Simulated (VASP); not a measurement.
# Sr3Mg8 (a cell with a defect) in VASP: notebook

Runs on Sr3Mg8 (a cell with a defect). Level: PBE. Tasks: single point.

Program: VASP 6.6.1. These are calculated values, not measurements. Logs are shortened: lines on timing, memory, paths and dates and some standing lists are left out, and cuts for length are marked.

### 1 The structure

The cell holds a defect, 11 atoms: a = 6.512 Å, b = 6.512 Å, c = 10.497 Å, α = 90.00°, β = 90.00°, γ = 120.00°.

### 2 Single point, PBE

Contents of INCAR:

```
PREC     = Accurate       # precision mode
ENCUT    = 520            # plane-wave cutoff, eV
EDIFF    = 1E-6           # SCF threshold, eV
ISMEAR   = 1              # smearing method
SIGMA    = 0.15           # smearing width, eV
LREAL    = False          # projectors in reciprocal space
LASPH    = True           # aspherical terms in the spheres
NELM     = 100            # most SCF steps
ALGO     = Fast           # electronic algorithm
ISIF     = 2              # what is computed and relaxed
LWAVE    = False          # write WAVECAR
LCHARG   = False          # write CHGCAR
GGA      = PE             # functional
NBANDS   = 34             # bands
```

Contents of KPOINTS:

```
Automatic mesh
0
Gamma
  3 3 2
```

Contents of POSCAR:

```
Sr3Mg8
1.0
    6.5119260000      0.0000000000      0.0000000000
   -3.2559630000      5.6394980000      0.0000000000
    0.0000000000      0.0000000000     10.4967370000
Sr Mg
3 8
Direct
    0.3328642505      0.6660202734      0.0553385304
    0.6662039048      0.3327060316      0.6918248976
    0.3328662537      0.6660387148      0.4400791408
   -0.0004900352     -0.0006695631     -0.0042125472
   -0.0004646469     -0.0006298433      0.5040917001
    0.8322824234      0.6648664473      0.2491955357
    0.1681155598      0.8307954006      0.7523236030
    0.3340513008      0.1666208588      0.2491815314
    0.1681043891      0.3365122215      0.7523218882
    0.8322820019      0.1666345125      0.2491879143
    0.6624137362      0.8308083450      0.7523282712
```

Potentials or basis: VASP PAW PBE potentials, release 64 (Sr_sv, Mg).

On the command line:

```sh
> cat potpaw_PBE.64/Sr_sv/POTCAR potpaw_PBE.64/Mg/POTCAR > POTCAR
> mpirun -np 1 vasp_std > vasp.out
```

OUTCAR:

```text
PREC = Accurate
   ENCUT = 520
   EDIFF = 1E-6
   ISMEAR = 1
   LREAL = False
   LASPH = True
   NELM = 100
   ISIF = 2
   GGA = PE

 ion  position               nearest neighbor table
   1  0.333  0.666  0.055-   9 3.68   7 3.68  11 3.68   4 3.81   4 3.81   4 3.81  10 3.84   8 3.84
                             8 3.84   6 3.84   6 3.84  10 3.84   3 4.04
   2  0.666  0.333  0.692-   9 3.32  11 3.32   7 3.32   7 3.32   9 3.32  11 3.32   5 4.24   5 4.24
                             5 4.24   3 4.60   3 4.60   3 4.60
   3  0.333  0.666  0.440-   7 3.77   9 3.77  11 3.77   5 3.82   5 3.82   5 3.82   6 3.82  10 3.82
                             6 3.82   8 3.82  10 3.82   8 3.82   1 4.04   2 4.60   2 4.60   2 4.60
   4  1.000  0.999  0.996-  11 3.19   7 3.19   9 3.19   6 3.26   8 3.26  10 3.26   1 3.81   1 3.81
                             1 3.81
   5  1.000  0.999  0.504-  11 3.23   9 3.23   7 3.23   6 3.27  10 3.27   8 3.27   3 3.82   3 3.82
                             3 3.82   2 4.24   2 4.24   2 4.24
   6  0.832  0.665  0.249-  10 3.24   8 3.24   4 3.26   8 3.27  10 3.27   5 3.27   3 3.82   3 3.82
                             1 3.84   1 3.84
   7  0.168  0.831  0.752-   4 3.19   9 3.22  11 3.22   5 3.23  11 3.29   9 3.29   2 3.32   2 3.32
                             1 3.68   3 3.77
   8  0.334  0.167  0.249-  10 3.24   6 3.24   4 3.26   6 3.27  10 3.27   5 3.27   3 3.82   3 3.82
                             1 3.84   1 3.84
   9  0.168  0.337  0.752-   4 3.19   7 3.22  11 3.22   5 3.23  11 3.29   7 3.29   2 3.32   2 3.32
                             1 3.68   3 3.77
  10  0.832  0.167  0.249-   8 3.24   6 3.24   4 3.26   6 3.27   8 3.27   5 3.27   3 3.82   3 3.82
                             1 3.84   1 3.84
  11  0.662  0.831  0.752-   4 3.19   7 3.22   9 3.22   5 3.23   9 3.29   7 3.29   2 3.32   2 3.32
                             1 3.68   3 3.77

  LATTYP: Found a hexagonal cell.
 ALAT       =     6.5119260000
 C/A-ratio  =     1.6119251048

  Lattice vectors:

 A1 = (   6.5119260000,   0.0000000000,   0.0000000000)
 A2 = (  -3.2559630000,   5.6394980000,   0.0000000000)
 A3 = (   0.0000000000,   0.0000000000,  10.4967370000)

Analysis of symmetry for initial positions (statically):
=====================================================================
 Subroutine PRICEL returns:
 Original cell was already a primitive cell.

 Routine SETGRP: Setting up the symmetry group for a
 hexagonal supercell.

 Subroutine GETGRP returns: Found  1 space group operations
 (whereof  1 operations were pure point group operations)
 out of a pool of 24 trial point group operations.

The static configuration has the point symmetry C_1 .

Analysis of symmetry for dynamics (positions and initial velocities):
=====================================================================
 Subroutine PRICEL returns:
 Original cell was already a primitive cell.

 Routine SETGRP: Setting up the symmetry group for a
 hexagonal supercell.

 Subroutine GETGRP returns: Found  1 space group operations
 (whereof  1 operations were pure point group operations)
 out of a pool of 24 trial point group operations.

The dynamic configuration has the point symmetry C_1 .

 Subroutine INISYM returns: Found  1 space group operations
 (whereof  1 operations are pure point group operations),
 and found     1 'primitive' translations

----------------------------------------------------------------------------------------

                                     Primitive cell

  volume of cell :     385.4821

  direct lattice vectors                    reciprocal lattice vectors
     6.511926000  0.000000000  0.000000000     0.153564399  0.088660374  0.000000000
    -3.255963000  5.639498000  0.000000000     0.000000000  0.177320747  0.000000000
     0.000000000  0.000000000 10.496737000     0.000000000  0.000000000  0.095267701

  length of vectors
     6.511926000  6.511930033 10.496737000     0.177320857  0.177320747  0.095267701

  position of ions in fractional coordinates (direct lattice)
     0.332864251  0.666020273  0.055338530
     0.666203905  0.332706032  0.691824898
     0.332866254  0.666038715  0.440079141
     0.999509965  0.999330437  0.995787453
     0.999535353  0.999370157  0.504091700
     0.832282423  0.664866447  0.249195536
     0.168115560  0.830795401  0.752323603
     0.334051301  0.166620859  0.249181531
     0.168104389  0.336512222  0.752321888
     0.832282002  0.166634513  0.249187914
     0.662413736  0.830808345  0.752328271

  ion indices of the primitive-cell ions
   primitive index   ion index
                 1           1
                 2           2
                 3           3
                 4           4
                 5           5
                 6           6
                 7           7
                 8           8
                 9           9
                10          10
                11          11

----------------------------------------------------------------------------------------

 KPOINTS: Automatic mesh

Automatic generation of k-mesh.
 Grid dimensions read from file:
 generate k-points for:    3    3    2

 Generating k-lattice:

  Cartesian coordinates                     Fractional coordinates (reciprocal lattice)
     0.051188133  0.029553458  0.000000000     0.333333333  0.000000000  0.000000000
     0.000000000  0.059106916  0.000000000     0.000000000  0.333333333  0.000000000
     0.000000000  0.000000000  0.047633850     0.000000000  0.000000000  0.500000000

  Length of vectors
     0.059106952  0.059106916  0.047633850

  Shift w.r.t. Gamma in fractional coordinates (k-lattice)
     0.000000000  0.000000000  0.000000000

 Subroutine IBZKPT returns following result:
 ===========================================

 Found     10 irreducible k-points:

 Following reciprocal coordinates:
            Coordinates               Weight
  0.000000  0.000000  0.000000      1.000000
  0.333333  0.000000  0.000000      2.000000
  0.000000  0.333333  0.000000      2.000000
 -0.333333  0.333333  0.000000      2.000000
  0.333333  0.333333  0.000000      2.000000
  0.000000  0.000000  0.500000      1.000000
  0.333333  0.000000  0.500000      2.000000
  0.000000  0.333333  0.500000      2.000000
 -0.333333  0.333333  0.500000      2.000000
  0.333333  0.333333  0.500000      2.000000
   k-points           NKPTS =     10   k-points in BZ     NKDIM =     10   number of bands    NBANDS=     34
   number of dos      NEDOS =    301   number of ions     NIONS =     11
   total plane-waves  NPLWV = 184320
   dimension x,y,z NGX =    48 NGY =   48 NGZ =   80
   dimension x,y,z NGXF=    96 NGYF=   96 NGZF=  160
   ions per type =               3   8
   NGX,Y,Z   is equivalent  to a cutoff of  12.25, 12.25, 12.67 a.u.
   NGXF,Y,Z  is equivalent  to a cutoff of  24.51, 24.51, 25.34 a.u.
 SYSTEM =  unknown system
   PREC   = accura    normal or accurate (medium, high low for compatibility)
   ISTART =      0    job   : 0-new  1-cont  2-samecut
   ICHARG =      2    charge: 1-file 2-atom 10-const
   ISPIN  =      1    spin polarized calculation?
   LNONCOLLINEAR =      F non collinear calculations
   LSORBIT =      F    spin-orbit coupling
   LASPH  =      T    aspherical Exc in radial PAW
   ENCUT  =  520.0 eV  38.22 Ry    6.18 a.u.  12.11 12.11 19.52*2*pi/ulx,y,z
   NELM   =    100;   NELMIN=  2; NELMDL= -5     # of ELM steps
   EDIFF  = 0.1E-05   stopping-criterion for ELM
   LREAL  =      F    real-space projection
   EDIFFG = 0.1E-04   stopping-criterion for IOM
   NSW    =      0    number of steps for IOM
   IBRION =     -1    ionic relax: 0-MD 1-quasi-New 2-CG
   NFREE  =      0    steps in history (QN), initial steepest desc. (CG)
   ISIF   =      2    stress and relaxation
   ISYM   =      2    0-nonsym 1-usesym 2-fastsym
   POTIM  = 0.5000    time-step for ionic-motion
   TEBEG  =    0.0;   TEEND  =   0.0 temperature during run
   PSTRESS=    0.0 pullay stress
   NELECT =      46.0000    total number of electrons
   NUPDOWN=      -1.0000    fix difference up-down
   EMIN   =  10.00;   EMAX   =-10.00  energy-range for DOS
   EFERMI =   0.00;   METHOD = LEGACY
   ISMEAR =     1;   SIGMA  =   0.15  broadening in eV -4-tet -1-fermi 0-gaus
   EFERMI_NEDOS =   21; number of points for ismear=-14 and -15
   IALGO  =     68    algorithm
   IMIX   =      4    mixing-type and parameters
     AMIX     =   0.40;   BMIX     =  1.00
     AMIX_MAG =   1.60;   BMIX_MAG =  1.00
  volume/ion in A,a.u.               =      35.04       236.49
  Fermi-wavevector in a.u.,A,eV,Ry     =   0.805983  1.523088  8.838468  0.649609
  Thomas-Fermi vector in A             =   1.914330
   LORBIT       =      0    0 simple, 1 ext, 2 COOP (PROOUT), +10 PAW based schemes
   GGA     = PE    functional components
   LHFCALC =     F    Hartree Fock is set to
   AEXX    =    0.0000 exact exchange contribution
   IVDW    =     0    specifies the selected vdW correction
   LEPSILON=     F    determine dielectric tensor
   LRPA    =     F    only Hartree local field effects (RPA)
 non-spin polarized calculation
 RMM-DIIS sequential band-by-band and
 Methfessel and Paxton  Order N= 1 SIGMA  =   0.15
  energy-cutoff  :      520.00
  volume of cell :      385.48
 maximum number of plane-waves:     10410
   NGX = 25   NGY = 25   NGZ = 39

 number of electron      46.0000001 magnetization

 Free energy of the ion-electron system (eV)
  ---------------------------------------------------
  ext. energy  EPLUGINS =         0.00000000
  ---------------------------------------------------
  free energy    TOTEN  =       -16.19551971 eV

  energy without entropy =      -16.16018932  energy(sigma->0) =      -16.18374291

 E-fermi :   1.5112     XC(G=0):  -7.6137

 val. band max:        1.5069389636   @ k =   0.0000   0.3333   0.0000
 cond. band min:       1.5500129713   @ k =   0.3333   0.3333   0.5000
 fundamental gap:      0.0430740077
 Fermi energy:         1.5112098862

 k-point     1 :       0.0000    0.0000    0.0000
  band No.  band energies     occupation
      1     -34.8388      2.00000
      2     -34.7982      2.00000
      3     -34.7052      2.00000
      4     -16.8712      2.00000
      5     -16.8712      2.00000
      6     -16.8550      2.00000
[... 26 lines left out ...]
     33       3.0093     -0.00000
     34       3.7093     -0.00000

 k-point     2 :       0.3333    0.0000    0.0000
  band No.  band energies     occupation
      1     -34.8387      2.00000
      2     -34.7982      2.00000
      3     -34.7052      2.00000
      4     -16.8742      2.00000
      5     -16.8721      2.00000
      6     -16.8552      2.00000
[... 26 lines left out ...]
     33       3.6736     -0.00000
     34       4.0697     -0.00000

 k-point     3 :       0.0000    0.3333    0.0000
  band No.  band energies     occupation
      1     -34.8387      2.00000
      2     -34.7982      2.00000
      3     -34.7052      2.00000
      4     -16.8742      2.00000
      5     -16.8721      2.00000
      6     -16.8552      2.00000
[... 26 lines left out ...]
     33       3.6749     -0.00000
     34       4.1471     -0.00000
[... 186 lines left out ...]
 k-point     9 :      -0.3333    0.3333    0.5000
  band No.  band energies     occupation
      1     -34.8387      2.00000
      2     -34.7982      2.00000
      3     -34.7052      2.00000
      4     -16.8739      2.00000
      5     -16.8721      2.00000
      6     -16.8555      2.00000
[... 26 lines left out ...]
     33       3.8226     -0.00000
     34       4.1357     -0.00000

 k-point    10 :       0.3333    0.3333    0.5000
  band No.  band energies     occupation
      1     -34.8387      2.00000
      2     -34.7982      2.00000
      3     -34.7052      2.00000
      4     -16.8739      2.00000
      5     -16.8739      2.00000
      6     -16.8554      2.00000
[... 26 lines left out ...]
     33       4.2592     -0.00000
     34       4.3932     -0.00000

------------------------ aborting loop because EDIFF is reached ----------------------------------------

  FORCE on cell =-STRESS in cart. coord.  units (eV):
  Direction    XX          YY          ZZ          XY          YZ          ZX
  --------------------------------------------------------------------------------------
  -------------------------------------------------------------------------------------
  Total       -1.1636788     -1.1638983     -3.5221576      0.0002192      0.0000280      0.0001498
  in kB       -4.8365923     -4.8375046    -14.6391261      0.0009112      0.0001165      0.0006228
  external PRESSURE =      -8.1044077 kB  Pullay stress =       0.0000000 kB

 VOLUME and BASIS-vectors are now :
 -----------------------------------------------------------------------------
  energy-cutoff  :      520.00
  volume of cell :      385.48
      direct lattice vectors                 reciprocal lattice vectors
     6.511926000  0.000000000  0.000000000     0.153564399  0.088660374  0.000000000
    -3.255963000  5.639498000  0.000000000     0.000000000  0.177320747  0.000000000
     0.000000000  0.000000000 10.496737000     0.000000000  0.000000000  0.095267701

 POSITION                                       TOTAL-FORCE (eV/Angst)
 -----------------------------------------------------------------------------------
     -0.00095      3.75602      0.58087         0.000042     -0.000002      0.019892
      3.25499      1.87629      7.26190        -0.000092      0.000049     -0.551556
     -0.00100      3.75612      4.61940         0.000086      0.000008      0.029839
      3.25495      5.63572     10.45252         0.000097      0.000217      0.011647
      3.25499      5.63595      5.29132         0.000023      0.000020      0.064769
      3.25498      3.74951      2.61574         0.000011      0.006564      0.036938
     -1.61028      4.68527      7.89694         0.011244     -0.006475      0.104825
      1.63281      0.93966      2.61559        -0.005882     -0.003315      0.037046
     -0.00099      1.89776      7.89692         0.000105      0.012952      0.104910
      4.87720      0.93973      2.61566         0.005840     -0.003437      0.036962
      1.60851      4.68534      7.89699        -0.011474     -0.006581      0.104726
 -----------------------------------------------------------------------------------
    total drift:                                0.000008      0.000155      0.001613

  FREE ENERGIE OF THE ION-ELECTRON SYSTEM (eV)
  ---------------------------------------------------
  free  energy   TOTEN  =       -16.1955197087 eV

  energy  without entropy=      -16.1601893225  energy(sigma->0) =      -16.18374291
```

Wall time 2.7 min (1 thread of Intel Xeon 6975P-C (Granite Rapids), shared host); peak memory 0.48 GiB.

What came out:

```
Free energy            : -16.1955 eV
Pressure               : -0.8 GPa
Largest force          : 0.552 eV/Å
Band gap on the k mesh : none (metal or under the smearing width)
```

Forces in eV/Å, atoms in the order of the input:
```
Sr   0.000  0.000  0.020
Sr   0.000  0.000 -0.552
Sr   0.000  0.000  0.030
Mg   0.000  0.000  0.012
Mg   0.000  0.000  0.065
Mg   0.000  0.007  0.037
Mg   0.011 -0.006  0.105
Mg  -0.006 -0.003  0.037
Mg   0.000  0.013  0.105
Mg   0.006 -0.003  0.037
Mg  -0.011 -0.007  0.105
```

Levels at points of the mesh, in eV from the Fermi level:
| k point | band 19 | band 20 | band 21 | band 22 | band 23 | band 24 | band 25 | band 26 | band 27 | band 28 |
| --- | --- | --- | --- | --- | --- | --- | --- | --- | --- | --- |
| (0.00, 0.00, 0.00) | -0.75 | -0.65 | -0.65 | -0.37 | -0.05 | -0.05 | 0.14 | 0.14 | 0.32 | 0.32 |
| (0.00, 0.00, 0.50) | -1.21 | -0.85 | -0.85 | -0.84 | -0.06 | -0.06 | -0.03 | -0.03 | 0.63 | 1.01 |

Caveat: the k mesh is coarse (spacing up to 0.37 Å⁻¹), so the values aren't converged.

### 3 Single point, PBE

Contents of INCAR:

```
PREC = Accurate
ENCUT = 520
EDIFF = 1E-7
ISMEAR = 1
SIGMA = 0.15
LREAL = False
LASPH = True
NELM = 60
ALGO = Fast
ISIF = 2
LWAVE = False
LCHARG = True
GGA = PE
LELF = True
LVHAR = True
NBANDS = 34
```

KPOINTS is that of step 2.

Contents of POSCAR:

```
Sr3Mg8
1.0
    6.5119260000      0.0000000000      0.0000000000
   -3.2559630000      5.6394980000      0.0000000000
    0.0000000000      0.0000000000     10.4967370000
Sr Mg
3 8
Direct
    0.3328512367      0.6660621211      0.0576602043
    0.6661877878      0.3327416731      0.7503481320
    0.3328532572      0.6660796759      0.4430257708
   -0.0004975903     -0.0006241690     -0.0040232503
   -0.0004760128     -0.0005874636      0.5047088443
    0.8325410395      0.6654466408      0.2503444642
    0.1680226548      0.8309111910      0.7503482273
    0.3334960630      0.1663912284      0.2503329368
    0.1680094009      0.3363928846      0.7503463219
    0.8325419377      0.1664068327      0.2503378907
    0.6625568533      0.8309228942      0.7503530859
```

Potentials or basis: VASP PAW PBE potentials, release 64 (Sr_sv, Mg).

On the command line:

```sh
> cat potpaw_PBE.64/Sr_sv/POTCAR potpaw_PBE.64/Mg/POTCAR > POTCAR
> mpirun -np 1 vasp_std > vasp.out
```

It took 3.6 min on 1 thread of Intel Xeon 6975P-C (Granite Rapids), shared host; peak memory 0.49 GiB.

Results (log left out):

- Free energy: -16.0020 eV
- Pressure: -0.7 GPa
- Largest force: 0.031 eV/Å
- Band gap on the k mesh: none (metal or under the smearing width)

Forces on the atoms (eV/Å):
```
Sr   0.000  0.000 -0.012
Sr   0.000  0.000  0.000
Sr   0.000  0.000  0.012
Mg   0.000  0.000 -0.031
Mg   0.000  0.000  0.031
Mg   0.000  0.020  0.000
Mg   0.009 -0.005  0.000
Mg  -0.017 -0.010  0.000
Mg   0.000  0.011  0.000
Mg   0.017 -0.010  0.000
Mg  -0.009 -0.005  0.000
```

Stress tensor (GPa, compression positive):
```
-0.18  0.00  0.00
 0.00 -0.18  0.00
 0.00  0.00 -1.62
```

Levels at points of the mesh, in eV from the Fermi level:
| k point | band 20 | band 21 | band 22 | band 23 | band 24 | band 25 | band 26 | band 27 |
| --- | --- | --- | --- | --- | --- | --- | --- | --- |
| (0.00, 0.00, 0.00) | -0.67 | -0.67 | -0.29 | -0.04 | -0.04 | 0.18 | 0.18 | 0.32 |
| (0.00, 0.00, 0.50) | -0.84 | -0.84 | -0.83 | -0.06 | -0.06 | -0.02 | -0.02 | 0.67 |

Caveat: the k mesh is coarse (spacing up to 0.37 Å⁻¹), so the values aren't converged.
